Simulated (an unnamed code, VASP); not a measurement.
## One calculation of ZnAu, two programs

```
Zn Au
1.0
     3.19053    0.00000    0.00000
     0.00000    3.19053    0.00000
     0.00000    0.00000    3.19053
Zn Au
1 1
Direct
  0.50000 0.50000 0.50000
  0.00000 0.00000 0.00000
```

Alike in both runs: task relaxation of cell and atoms; functional PBE; k mesh 18 × 18 × 18; occupations gaussian, width 0.1 eV; no spin polarisation.

|  | VASP | unnamed code |
| --- | --- | --- |
| version | VASP 6.6.1 | unnamed code |
| potentials or method | VASP PAW PBE potentials, release 64 (Zn, Au) | scalar-relativistic, plane waves, PAW |
| plane-wave cutoff (eV) | 600 | 420 |
| valence electrons in the cell | 23 | 31 |

|  | VASP | unnamed code | unnamed code less VASP |
| --- | --- | --- | --- |
| gap on the k mesh at the Fermi level, each at its own relaxed structure (eV) | none | none | - |
| relaxed volume (Å³/atom) | 16.20 | 16.18 | -0.019 |
| relaxed cell length with the largest relative difference (Å) | 3.188 | 3.187 | -0.0013 |

A gap of «none» marks a metal or a gap that the smearing closes. The two sets of potentials don't hold the same shells in valence.

Spin-orbit coupling is left out, which matters for the levels of Au.

How long it took:

|  | VASP | unnamed code |
| --- | --- | --- |
| wall time | not given | 33 s |
| run on | 1 core | 1 thread |
| processor | Intel Xeon Platinum 8259CL (Skylake/Cascade Lake) | Intel Xeon Platinum 8375C (Ice Lake) |
| launch command | `mpirun -np 1 vasp_std > vasp.out` | `dft run input.yaml --threads 1 --pin off --max-ram 2048MiB --backend cpu --events-out ev --progress --plain --runs-dir out` |

Each run was timed once on a shared host, so it is rough. The unnamed code's time covers its whole relaxation, of 4 steps. The unnamed code was a development build. These times show the scale of the cost.
